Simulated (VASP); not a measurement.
# CdTe in VASP: settings compared, part 2 of 2

VASP 6.6.1. The steps go on from the part before.

## (4) Single point, BLYP+D3(BJ)

This run uses another cell than the first one, of 32.92 Å³/atom.

The input, INCAR:

```
PREC     = Accurate       # precision mode
ENCUT    = 500            # plane-wave cutoff, eV
EDIFF    = 1E-6           # SCF threshold, eV
ISMEAR   = -1             # smearing method
SIGMA    = 0.025          # smearing width, eV
LREAL    = False          # projectors in reciprocal space
LASPH    = True           # aspherical terms in the spheres
NELM     = 120            # most SCF steps
ALGO     = Normal         # electronic algorithm
ISIF     = 2              # what is computed and relaxed
LWAVE    = False          # write WAVECAR
LCHARG   = True           # write CHGCAR
GGA      = B5             # functional
ALDAX    = 1.0          
AGGAX    = 1.0          
AGGAC    = 1.0          
ALDAC    = 0.0          
IVDW     = 12             # dispersion correction
VDW_S6   = 1.0          
VDW_S8   = 2.6996       
VDW_A1   = 0.4298       
VDW_A2   = 4.2359       
LELF     = True           # ELF
LVHAR    = True         
NBANDS   = 16             # bands
GGA_COMPAT= False
```

The input, KPOINTS:

```
Automatic mesh
0
Gamma
  5 5 5
```

The input, POSCAR:

```
CdTe
1.0
    0.0447740000      3.1615130000      3.2396610000
    3.2402570000      0.0301280000      3.2543070000
    3.2484640000      3.1843660000      0.0219210000
Te Cd
1 1
Direct
    0.7531498358      0.7508370862      0.7496955916
   -0.0031498358     -0.0008370862      0.0003044084
```

Potentials or basis: VASP PAW PBE potentials, release 64 (Te, Cd).

On the command line:

```bash
> cat potpaw_PBE.64/Te/POTCAR potpaw_PBE.64/Cd/POTCAR > POTCAR
> mpirun -np 1 vasp_std > vasp.out
```

OUTCAR:

```text
PREC = Accurate
   ENCUT = 500
   EDIFF = 1E-6
   ISMEAR = -1
   LREAL = False
   LASPH = True
   NELM = 120
   ISIF = 2
   GGA = B5
   IVDW = 12
 IVDW          = 12

 ion  position               nearest neighbor table
   1  0.753  0.751  0.750-   2 2.78   2 2.78   2 2.78   2 2.78
   2  0.997  0.999  0.000-   1 2.78   1 2.78   1 2.78   1 2.78

  LATTYP: Found a triclinic cell.
 ALAT       =     7.8919830569
 B/A-ratio  =     0.5819145561
 C/A-ratio  =     0.5753566680
 COS(alpha) =     0.0043181470
[... 649 lines left out ...]

 Edisp (eV)   -1.62460

 E8    (eV) :    -1.2094

  FORCE on cell =-STRESS in cart. coord.  units (eV):
  Direction    XX          YY          ZZ          XY          YZ          ZX
  --------------------------------------------------------------------------------------
  -------------------------------------------------------------------------------------
  Total       1.00632     1.08372     0.98192    -0.10817    -0.01371    -0.06949
  in kB      24.48671    26.37020    23.89320    -2.63219    -0.33354    -1.69094
  external pressure =       24.92 kB  Pullay stress =        0.00 kB

 VOLUME and BASIS-vectors are now :
 -----------------------------------------------------------------------------
  energy-cutoff  :      500.00
  volume of cell :       65.84
      direct lattice vectors                 reciprocal lattice vectors
     0.044774000  3.161513000  3.239661000    -0.157376392  0.159475687  0.155220535
     3.240257000  0.030128000  3.254307000     0.155625559 -0.159816968  0.153810983
     3.248464000  3.184366000  0.021921000     0.154774553  0.157215128 -0.155561815

 POSITION                                       TOTAL-FORCE (eV/Angst)
 -----------------------------------------------------------------------------------
      4.90199      4.79102      4.89984        -0.001885     -0.000065      0.000680
      3.28317      3.18263      6.48105         0.001885      0.000065     -0.000680
 -----------------------------------------------------------------------------------
    total drift:                               -0.000046     -0.000139     -0.000418

  FREE ENERGIE OF THE ION-ELECTRON SYSTEM (eV)
  ---------------------------------------------------
  free  energy   TOTEN  =        -5.2039742857 eV

  energy  without entropy=       -5.2039742806  energy(sigma->0) =       -5.20397428
```

stdout:

```text
POSCAR found type information on POSCAR TeCd
 POSCAR found :  2 types and       2 ions
 scaLAPACK will be used
 -----------------------------------------------------------------------------
|                                                                             |
|                                                                             |
|     You enforced a specific xc type in the INCAR file but a different       |
|     I HOPE YOU KNOW WHAT YOU ARE DOING!                                     |
|                                                                             |
 -----------------------------------------------------------------------------

 LDA part: xc-table for (Slater(with rela. corr.)+VWN5), standard interpolation
 POSCAR, INCAR and KPOINTS ok, starting setup
 FFT: planning ... GRIDC
 FFT: planning ... GRID_SOFT
 FFT: planning ... GRID
 WAVECAR not read
 entering main loop
```

Run time: 60 s. Hardware: 1 thread of AMD EPYC 9R45 (Zen 5), shared host; peak memory 0.22 GiB.

Results:

| Quantity | Value |
| --- | --- |
| Free energy | -5.2040 eV |
| Pressure | 2.5 GPa |
| Band gap on the k mesh | 0.74 eV |
| Dispersion energy per atom | -0.812 eV |

Forces on the atoms (eV/Å):
```
Te  -0.002  0.000  0.001
Cd   0.002  0.000 -0.001
```

Levels at points of the mesh, in eV from the valence-band top:
| k point | band 6 | band 7 | band 8 | band 9 | band 10 | band 11 | band 12 | band 13 |
| --- | --- | --- | --- | --- | --- | --- | --- | --- |
| (0.00, 0.00, 0.00) | -8.27 | -0.14 | -0.08 | 0.00 | 0.74 | 4.44 | 4.54 | 4.61 |

Caveat: three body term missing; semilocal functionals underestimate gaps, and a narrow one can read as zero; the PAW data sets were made with another functional, which shifts forces and pressure a little; spin-orbit coupling is left out, which moves the levels of the heavy elements.

## (5) Single point, BLYP+D3(BJ)

This run uses another cell than the first one, of 32.92 Å³/atom.

The input, INCAR:

```
PREC = Accurate ; ENCUT = 500
EDIFF = 1E-6 ; ISMEAR = -1
SIGMA = 0.025 ; LREAL = F
LASPH = T ; NELM = 120
ALGO = Normal ; ISIF = 2
LWAVE = F ; LCHARG = F
GGA = B5 ; ALDAX = 1.0
AGGAX = 1.0 ; AGGAC = 1.0
ALDAC = 0.0 ; IVDW = 12
VDW_S6 = 1.0 ; VDW_S8 = 2.6996
VDW_A1 = 0.4298 ; VDW_A2 = 4.2359
NBANDS = 16 ; GGA_COMPAT = F
```

KPOINTS is that of step 4.

The input, POSCAR:

```
CdTe
1.0
    0.0447740000      3.1615130000      3.2396610000
    3.2402570000      0.0301280000      3.2543070000
    3.2484640000      3.1843660000      0.0219210000
Te Cd
1 1
Direct
    0.7500000000      0.7500000000      0.7500000000
    0.0000000000      0.0000000000      0.0000000000
```

On the command line:

```bash
> cat potpaw_PBE.64/Te/POTCAR potpaw_PBE.64/Cd/POTCAR > POTCAR
> mpirun -np 1 vasp_std > vasp.out
```

It took 57 s on 1 thread of AMD EPYC 9R45 (Zen 5), shared host; peak memory 0.22 GiB.

Results (log left out):

```yaml
Free_energy: -5.2012 eV
Pressure: 2.5 GPa
Largest_force: 0.174 eV/Å
Band_gap_on_the_k_mesh: 0.76 eV
Dispersion_energy_per_atom: -0.812 eV
```

Forces in eV/Å, atoms in the order of the input:
```
Te   0.013  0.096  0.145
Cd  -0.013 -0.096 -0.145
```

Stress tensor (GPa, compression positive):
```
 2.49 -0.81 -0.54
-0.81  2.67 -0.09
-0.54 -0.09  2.43
```

Levels at points of the mesh, in eV from the valence-band top:
```
           k point  band 6  band 7  band 8  band 9  band 10  band 11  band 12  band 13
(0.00, 0.00, 0.00)   -8.26   -0.11   -0.07    0.00     0.76     4.43     4.55     4.65
```

Caveat: three body term missing; semilocal functionals underestimate gaps, and a narrow one can read as zero; the PAW data sets were made with another functional, which shifts forces and pressure a little; spin-orbit coupling is left out, which moves the levels of the heavy elements.

## (6) Single point, PBEsol, non-collinear spin, zero start, spin-orbit coupling (last atom moved by 0.08 Å along z, cell strained by +1.5% along z)

The input, INCAR:

```
SYSTEM = CdTe
GGA = PS
LSORBIT = .True.
MAGMOM = 0 0 0 0 0 0
LORBIT = 11
ISMEAR = 0
SIGMA = 0.03
LWAVE = .False.
LCHARG = .False.
ISIF = 2
PREC = Accurate
LASPH = .True.
LREAL = .False.
ALGO = Normal
EDIFF = 1E-8
NELM = 200
GGA_COMPAT = .False.
ENCUT = 620
EFERMI = MIDGAP
KPAR = 2
NBANDS = 58
```

The input, KPOINTS:

```
Automatic mesh
0
Gamma
  9 9 9
  0 0 0
```

The input, POSCAR:

```
CdTe
1.0
    0.0000000000      3.2050000000      3.2530750000
    3.2050000000      0.0000000000      3.2530750000
    3.2050000000      3.2050000000      0.0000000000
Te Cd
1 1
Direct
    0.7500000000      0.7500000000      0.7500000000
    0.0124805000      0.0124805000     -0.0124805000
```

Potentials or basis: VASP PAW PBE potentials, release 64 (Te, Cd).

On the command line:

```bash
> cat potpaw_PBE.64/Te/POTCAR potpaw_PBE.64/Cd/POTCAR > POTCAR
> mpirun -np 2 vasp_ncl > vasp.out
```

Run time: 32 min. Hardware: 2 MPI ranks of Intel Xeon Platinum 8488C (Sapphire Rapids), shared host; peak memory 1.5 GiB.

The run converged. Its results:

```yaml
Free_energy: -5.5946 eV
Pressure: 1.2 GPa
Largest_force: 0.395 eV/Å
Net_moment: 0.00 μB per cell
Valence_electrons_inside_the_program's_atomic_spheres: Te 3.43; Cd 10.34
```

Forces on the atoms (eV/Å):
```
Te   0.000  0.000  0.395
Cd   0.000  0.000 -0.395
```

Stress tensor (GPa, compression positive):
```
 1.36 -1.31  0.00
-1.31  1.36  0.00
 0.00  0.00  1.00
```

Moments on the atoms (μB; x, y, z):
```
Te  0.00 0.00 0.00
Cd  0.00 0.00 0.00
```

Caveat: the cell differs from its parent crystal (last atom moved by 0.08 Å along z, cell strained by +1.5% along z); the PAW data sets were made with another functional, which shifts forces and pressure a little.

## (7) Overview

```csv
level,spin,cell,k mesh,cutoff (eV),smearing,dipole correction,grid for exact exchange (PRECFOCK),share of exact exchange,tolerance level,purpose,gap on the mesh (eV),pressure (GPa),largest force (eV/Å)
r2SCAN0,off,"a = 4.502 Å, angles 60.0°, 2 atoms, atomic positions A",4 × 4 × 4,520,fermi-dirac 0.05 eV,no,Normal,0.25,-,-,2.74,4.0,-
r2SCAN0,off,"a = 4.563 Å, angles 60.0°, 2 atoms, atomic positions A",4 × 4 × 4,520,fermi-dirac 0.05 eV,no,Normal,0.25,-,-,2.60,1.7,-
BLYP+D3(BJ),off,"a = 4.527, b = 4.592, c = 4.549 Å, angles 59.2, 60.0, 58.8°, 2 atoms, atomic positions B",5 × 5 × 5,500,fermi-dirac 0.025 eV,no,-,-,-,-,0.74,2.5,-
BLYP+D3(BJ),off,"a = 4.527, b = 4.592, c = 4.549 Å, angles 59.2, 60.0, 58.8°, 2 atoms, atomic positions A",5 × 5 × 5,500,fermi-dirac 0.025 eV,no,-,-,-,-,0.76,2.5,0.17
PBEsol,"non-collinear, zero start, SOC","a = 4.567, b = 4.567, c = 4.533 Å, angles 60.2, 60.2, 59.5°, 2 atoms, atomic positions C",9 × 9 × 9,620,gaussian 0.03 eV,-,-,-,standard,all,-,1.2,0.40
```

Alike in all rows: task single point; potentials or basis VASP PAW PBE potentials, release 64 (Te, Cd).

Caveats: some runs use coarse meshes; the PAW data sets were made with another functional, which shifts forces and pressure a little; spin-orbit coupling is left out, which moves the levels of the heavy elements (at least some runs); three body term missing (at least some runs); semilocal functionals underestimate gaps, and a narrow one can read as zero (at least some runs).

Absolute energies hang on the potentials; compare differences alone.
